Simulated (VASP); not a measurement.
# Si (Fd-3m) in VASP: a series of runs, part 2 of 4

VASP 6.6.1. The steps go on from the part before.

## Step 3: Rpa energy, HF

Input file POSCAR:

```
Si
1.0
    0.0000000000      2.7218511865      2.7218511865
    2.7218511865      0.0000000000      2.7218511865
    2.7218511865      2.7218511865      0.0000000000
Si
2
Direct
    0.5000000000      0.5000000000      0.5000000000
    0.7500000000      0.7500000000      0.7500000000
```

Input file INCAR.step1:

```
SYSTEM = Si
  ISMEAR = 0
  SIGMA = 0.05
  EDIFF = 1E-6
  PREC = Accurate
  LASPH = .TRUE.
  LREAL = .FALSE.
  LCHARG = .FALSE.
  ENCUT = 250
  GGA = PE
  LWAVE = .TRUE.
  ALGO = Normal
```

Input file INCAR.step2:

```
SYSTEM = Si
  ISMEAR = 0
  SIGMA = 0.05
  EDIFF = 1E-8
  PREC = Accurate
  LASPH = .TRUE.
  LREAL = .FALSE.
  LCHARG = .FALSE.
  ENCUT = 250
  GGA = PE
  LHFCALC = .TRUE.
  AEXX = 1.0
  ALDAC = 0.0
  AGGAC = 0.0
  PRECFOCK = Fast
  LWAVE = .TRUE.
  ALGO = All
```

Input file INCAR.step3:

```
SYSTEM = Si
  ISMEAR = 0
  SIGMA = 0.05
  EDIFF = 1E-8
  PREC = Accurate
  LASPH = .TRUE.
  LREAL = .FALSE.
  LCHARG = .FALSE.
  ENCUT = 250
  GGA = PE
  ALGO = Eigenval
  NELM = 1
  LWAVE = .FALSE.
  PRECFOCK = Fast
  LHFCALC = .TRUE.
  AEXX = 1.0
  ALDAC = 0.0
  AGGAC = 0.0
  HFRCUT = -1
```

Input file INCAR.step4:

```
SYSTEM = Si
  ISMEAR = 0
  SIGMA = 0.05
  EDIFF = 1E-8
  PREC = Accurate
  LASPH = .TRUE.
  LREAL = .FALSE.
  LCHARG = .FALSE.
  ENCUT = 250
  GGA = PE
  LHFCALC = .TRUE.
  AEXX = 1.0
  ALDAC = 0.0
  AGGAC = 0.0
  PRECFOCK = Fast
  ALGO = Exact
  NELM = 1
  NBANDS = 375
  LWAVE = .TRUE.
  LOPTICS = .TRUE.
  LPEAD = .TRUE.
```

Input file INCAR.step5:

```
SYSTEM = Si
  ISMEAR = 0
  SIGMA = 0.05
  EDIFF = 1E-8
  PREC = Accurate
  LASPH = .TRUE.
  LREAL = .FALSE.
  LCHARG = .FALSE.
  ENCUT = 250
  GGA = PE
  ALGO = ACFDT
  NOMEGA = 12
  NBANDS = 376
  LWAVE = .FALSE.
  PRECFOCK = Fast
```

Input file KPOINTS:

```
k-points
0
Gamma
  3 3 3
```

Potentials or basis: VASP PAW PBE potentials, release 64 (Si_GW).

Run with:

```
$ cat potpaw_PBE.64/Si_GW/POTCAR > POTCAR
$ cp INCAR.step1 INCAR
$ mpirun -np 4 vasp_std > vasp.out
$ cp INCAR.step2 INCAR
$ mpirun -np 4 vasp_std > vasp.out
$ cp INCAR.step3 INCAR
$ mpirun -np 4 vasp_std > vasp.out
$ cp INCAR.step4 INCAR
$ mpirun -np 4 vasp_std > vasp.out
$ cp INCAR.step5 INCAR
$ mpirun -np 4 vasp_std > vasp.out
```

OUTCAR:

```text
SYSTEM = Si
   ISMEAR = 0
   EDIFF = 1E-8
   PREC = Accurate
   LASPH = .TRUE.
   LREAL = .FALSE.
   ENCUT = 250
   GGA = PE

   NOMEGA = 12
   PRECFOCK = Fast

 ion  position               nearest neighbor table
   1  0.500  0.500  0.500-   2 2.36   2 2.36   2 2.36   2 2.36
   2  0.750  0.750  0.750-   1 2.36   1 2.36   1 2.36   1 2.36

  LATTYP: Found a face centered cubic cell.
 ALAT       =     5.4437023730

  Lattice vectors:

 A1 = (   0.0000000000,   2.7218511865,   2.7218511865)
 A2 = (   2.7218511865,   0.0000000000,   2.7218511865)
 A3 = (   2.7218511865,   2.7218511865,   0.0000000000)

Analysis of symmetry for initial positions (statically):
=====================================================================
 Subroutine PRICEL returns:
 Original cell was already a primitive cell.

 Routine SETGRP: Setting up the symmetry group for a
 face centered cubic supercell.

 Subroutine GETGRP returns: Found 48 space group operations
 (whereof 24 operations were pure point group operations)
 out of a pool of 48 trial point group operations.

The static configuration has the point symmetry T_d .
 The point group associated with its full space group is O_h .

Analysis of symmetry for dynamics (positions and initial velocities):
=====================================================================
 Subroutine PRICEL returns:
 Original cell was already a primitive cell.

 Routine SETGRP: Setting up the symmetry group for a
 face centered cubic supercell.

 Subroutine GETGRP returns: Found 48 space group operations
 (whereof 24 operations were pure point group operations)
 out of a pool of 48 trial point group operations.

The dynamic configuration has the point symmetry T_d .
 The point group associated with its full space group is O_h .

 Subroutine INISYM returns: Found 48 space group operations
 (whereof 24 operations are pure point group operations),
 and found     1 'primitive' translations

----------------------------------------------------------------------------------------

                                     Primitive cell

  volume of cell :      40.3295

  direct lattice vectors                    reciprocal lattice vectors
     0.000000000  2.721851186  2.721851186    -0.183698507  0.183698507  0.183698507
     2.721851186  0.000000000  2.721851186     0.183698507 -0.183698507  0.183698507
     2.721851186  2.721851186  0.000000000     0.183698507  0.183698507 -0.183698507

  length of vectors
     3.849278863  3.849278863  3.849278863     0.318175148  0.318175148  0.318175148

  position of ions in fractional coordinates (direct lattice)
     0.500000000  0.500000000  0.500000000
     0.750000000  0.750000000  0.750000000

  ion indices of the primitive-cell ions
   primitive index   ion index
                 1           1
                 2           2

----------------------------------------------------------------------------------------

 KPOINTS: k-points

Automatic generation of k-mesh.
 Grid dimensions read from file:
 generate k-points for:    3    3    3

 Generating k-lattice:

  Cartesian coordinates                     Fractional coordinates (reciprocal lattice)
    -0.061232836  0.061232836  0.061232836     0.333333333  0.000000000  0.000000000
     0.061232836 -0.061232836  0.061232836     0.000000000  0.333333333  0.000000000
     0.061232836  0.061232836 -0.061232836     0.000000000  0.000000000  0.333333333

  Length of vectors
     0.106058383  0.106058383  0.106058383

  Shift w.r.t. Gamma in fractional coordinates (k-lattice)
     0.000000000  0.000000000  0.000000000

 Subroutine IBZKPT returns following result:
 ===========================================

 Found      4 irreducible k-points:

 Following reciprocal coordinates:
            Coordinates               Weight
  0.000000  0.000000  0.000000      1.000000
  0.333333  0.000000  0.000000      8.000000
  0.333333  0.333333  0.000000      6.000000
 -0.333333  0.333333  0.000000     12.000000
   k-points           NKPTS =      4   k-points in BZ     NKDIM =     27   number of bands    NBANDS=    376
   number of dos      NEDOS =    301   number of ions     NIONS =      2
   total plane-waves  NPLWV =   8000
   dimension x,y,z NGX =    20 NGY =   20 NGZ =   20
   dimension x,y,z NGXF=    40 NGYF=   40 NGZF=   40
   ions per type =               2
   NGX,Y,Z   is equivalent  to a cutoff of   8.64,  8.64,  8.64 a.u.
   NGXF,Y,Z  is equivalent  to a cutoff of  17.28, 17.28, 17.28 a.u.
 SYSTEM =  Si
   PREC   = accura    normal or accurate (medium, high low for compatibility)
   ISTART =      1    job   : 0-new  1-cont  2-samecut
   ICHARG =      0    charge: 1-file 2-atom 10-const
   ISPIN  =      1    spin polarized calculation?
   LNONCOLLINEAR =      F non collinear calculations
   LSORBIT =      F    spin-orbit coupling
   LASPH  =      T    aspherical Exc in radial PAW
   ENCUT  =  250.0 eV  18.37 Ry    4.29 a.u.   4.96  4.96  4.96*2*pi/ulx,y,z
   NELM   =     60;   NELMIN=  2; NELMDL=  0     # of ELM steps
   EDIFF  = 0.1E-07   stopping-criterion for ELM
   LREAL  =      F    real-space projection
   EDIFFG = 0.1E-06   stopping-criterion for IOM
   NSW    =      0    number of steps for IOM
   IBRION =     -1    ionic relax: 0-MD 1-quasi-New 2-CG
   NFREE  =      0    steps in history (QN), initial steepest desc. (CG)
   ISIF   =      0    stress and relaxation
   ISYM   =      3    0-nonsym 1-usesym 2-fastsym
   POTIM  = 0.5000    time-step for ionic-motion
   TEBEG  =    0.0;   TEEND  =   0.0 temperature during run

   SCALEE = 1.0000    scale energy and forces
   PSTRESS=    0.0 pullay stress
   NELECT =       8.0000    total number of electrons
   NUPDOWN=      -1.0000    fix difference up-down
   EMIN   =  10.00;   EMAX   =-10.00  energy-range for DOS
   EFERMI =   0.00;   METHOD = LEGACY
   ISMEAR =     0;   SIGMA  =   0.05  broadening in eV -4-tet -1-fermi 0-gaus
   EFERMI_NEDOS =   21; number of points for ismear=-14 and -15
   IALGO  =     38    algorithm
   IMIX   =      4    mixing-type and parameters
     AMIX     =   0.40;   BMIX     =  1.00
     AMIX_MAG =   1.60;   BMIX_MAG =  1.00
  volume/ion in A,a.u.               =      20.16       136.08
  Fermi-wavevector in a.u.,A,eV,Ry     =   0.954766  1.804247 12.402783  0.911579
  Thomas-Fermi vector in A             =   2.083543
   LORBIT       =      0    0 simple, 1 ext, 2 COOP (PROOUT), +10 PAW based schemes
   GGA     = PE    functional components
   LHFCALC =     T    Hartree Fock is set to
   PRECFOCK=fast      Normal, Fast or Accurate (Low or Medium for compatibility)
   ENCUT4O =  -1.0   cutoff for four orbital integrals eV
   NKREDX  =     1    reduce k-point grid by
   NKREDY  =     1    reduce k-point grid by
   NKREDZ  =     1    reduce k-point grid by
   AEXX    =    1.0000 exact exchange contribution
   HFSCREEN=    0.0000 screening length (either q_TF or 0.3 A-1)
   HFSCREENC=   0.0000 screening length for correlation (either q_TF or 0.3 A-1)
   ENCUTFOCK=  -1.0 apply spherical cutoff to Coloumb kernel
   IVDW    =     0    specifies the selected vdW correction
   LEPSILON=     F    determine dielectric tensor
   LRPA    =     F    only Hartree local field effects (RPA)

   CSHIFT  =0.1000    complex shift for real part using Kramers Kronig

   OMEGAMAX=  -1.0    maximum frequency

   LFXC                =     F    include DFT xc kernel in TD-HF and W

   LADDER              =     F    particle hole ladder diagrams for BSE/TD-HF and W (Nano-quanta)
   LRPAFORCE           =     F    calculate RPA forces

   LHARTREE            =     T    include Hartree terms (bubbles-RPA) in BSE/TD-HF

   IBSE                =     2    BSE modus: 0 exact, 1 time-evolution (store matrix), 10 time-evolution (implicit)

   KPOINT              =    -1   0   0   0    k-point index at which BSE equation is solved (and G at which response is eval.)

   LTRIPLET            =     F    triplet instead of singlet excitation (BSE only)

   ENCUTGW             = 166.7    cutoff for response function in eV
   ENCUTGWSOFT         = 133.3    soft cutoff for Coulomb kernel in GW response function in eV
   ENCUTLF             =  -1.0    cutoff for local field effects

   SCISSOR             =   0.0    scissor correction

   NOMEGA              =    12    number of frequencies

   NBANDSO             =    -1    number of bands for electron-hole treatment (occupied)

   NBANDSV             =    -1    number of bands for electron-hole treatment (virtual)
   NELMGW              =     1    number of iterations in solving QP/BSE equation
   NELMHF              =     1    number of iterations in the inner HF iteration

   ANTIRES             =     0    antiresonant part (0) no TDA (1) w=0 exact (2) accurate

   OMEGAMAX            = -30.0    maximum frequency

   CSHIFT              =  -0.1    complex shift used in evaluation of response functions

   LSPECTRAL           =     F    use spectral functions
   NKREDLFX            =     1    NKREDLFY  =   1   NKREDLFZ  =   1
 non-spin polarized calculation
 Gauss-broadening in eV      SIGMA  =   0.05
  energy-cutoff  :      250.00
  volume of cell :       40.33
 maximum number of plane-waves:       375
  NGX = 12; NGY = 12; NGZ = 12
   NGX =  9   NGY =  9   NGZ =  9

   NOMEGA  =    12    number of frequencies

   OMEGAMAX=  20.29   maximum frequency

   CSHIFT  =  0.000   complex shift used in evaluation of response functions
 maximum number of plane-waves:       202

 HEAD OF MICROSCOPIC DIELECTRIC TENSOR (INDEPENDENT PARTICLE)
 -------------------------------------
 w=     0.000     1.357
         3.6512    0.0000      0.0092    0.0000      0.0048    0.0000
         0.0092    0.0000      3.6488    0.0000      0.0148    0.0000
         0.0048    0.0000      0.0148    0.0000      3.6488    0.0000

      cutoff energy     smooth cutoff   RPA   correlation   Hartree contr. to MP2
---------------------------------------------------------------------------------
            166.667           133.333       -7.9804505159      -10.5253615662
            158.730           126.984       -7.9452500726      -10.4884896606
            151.172           120.937       -7.9090107277      -10.4503663891
            143.973           115.178       -7.8705879001      -10.4097509422
            137.117           109.694       -7.8282182785      -10.3647891248
            130.588           104.470       -7.7801806032      -10.3135433177
            124.369            99.495       -7.7334147067      -10.2633222179
            118.447            94.758       -7.6844899715      -10.2103904044
  linear regression
  converged value                           -8.4234671024      -10.9975022298
```

Run time: 26 s. Hardware: 4 MPI ranks of Intel Xeon Platinum 8375C at 2.90GHz (Ice Lake), shared host; peak memory 0.13 GiB.

What came out:

```
RPA correlation energy          : -4.212 eV/atom
RPA total energy per cell       : -27.029 eV
RPA correlation energy per cell : -8.423 eV
```

Caveat: the k mesh is coarse (spacing up to 0.67 Å⁻¹), so the values aren't converged, least of all with exact exchange.

(Continued in part 3 of 4.)
